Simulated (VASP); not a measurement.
Crystal: LaS.

```
La S
1.0
     0.00000    2.80490    2.80490
     2.80490    0.00000    2.80490
     2.80490    2.80490    0.00000
La S
1 1
Direct
  0.00000 0.00000 0.00000
  0.50000 0.50000 0.50000
```

The cell isn't the ideal one: volume scaled by 0.88.

* Program: VASP 6.6.1
* Task: relaxation of cell and atoms
* Functional: r2SCAN
* Dispersion: rVV10
* Potentials or basis: VASP PAW PBE potentials, release 64 (La, S)
* Cutoff: 600 eV
* k mesh: 8 × 8 × 8
* Occupations: methfessel-paxton, width 0.1 eV
* Spin: no spin polarisation

At the start: pressure 15.6 GPa; volume 22.07 Å³/atom.

Task: How do energy, volume and symmetry change on relaxing?

Result: Over 17 steps the energy falls by 137.6 meV/atom and the volume is 25.23 Å³/atom (+14.3 %); space group Fm-3m (No. 225, to 0.05 Å).

The path:
| step | energy change (eV) | largest force (eV/Å) | pressure (GPa) | volume (Å³) |
| --- | --- | --- | --- | --- |
| 1 | 0.0000 | 0.0000 | 15.60 | 44.13 |
| 2 | 0.0389 | 0.0000 | -9.81 | 59.33 |
| 3 | -0.2750 | 0.0000 | -0.37 | 50.69 |
| 4 | -0.2753 | 0.0000 | -0.06 | 50.51 |
| 5 | -0.2752 | 0.0000 | 0.17 | 50.38 |
| 6 | -0.2752 | 0.0000 | 0.18 | 50.38 |
| 7 | -0.2752 | 0.0000 | 0.15 | 50.39 |
| 8 | -0.2752 | 0.0000 | 0.16 | 50.39 |
| 9 | -0.2752 | 0.0000 | 0.15 | 50.39 |
| 10 | -0.2752 | 0.0000 | 0.15 | 50.39 |
| 11 | -0.2752 | 0.0000 | 0.16 | 50.39 |
| 12 | -0.2752 | 0.0000 | 0.16 | 50.39 |
| 13 | -0.2752 | 0.0000 | 0.16 | 50.39 |
| 14 | -0.2753 | 0.0000 | 0.14 | 50.39 |
| 15 | -0.2753 | 0.0000 | 0.12 | 50.40 |
| 16 | -0.2753 | 0.0000 | 0.09 | 50.42 |
| 17 | -0.2753 | 0.0000 | 0.03 | 50.46 |

Final structure:
```cif
data_structure
_symmetry_space_group_name_H-M 'P 1'
_symmetry_Int_Tables_number 1
_cell_length_a 4.1478
_cell_length_b 4.1478
_cell_length_c 4.1478
_cell_angle_alpha 60.000
_cell_angle_beta 60.000
_cell_angle_gamma 60.000
_cell_volume 50.46
loop_
_atom_site_label
_atom_site_type_symbol
_atom_site_fract_x
_atom_site_fract_y
_atom_site_fract_z
_atom_site_occupancy
La1 La 0.00000 0.00000 0.00000 1
S1 S 0.50000 0.50000 0.50000 1
```

Run time: the VASP run behind this (2 atoms in its input) needed 32 min (wall time) on one MPI rank of AMD EPYC 7R43 (Zen 3). Command: `mpirun -np 1 vasp_std > vasp.out`. The host was shared with other jobs, which can slow a run.
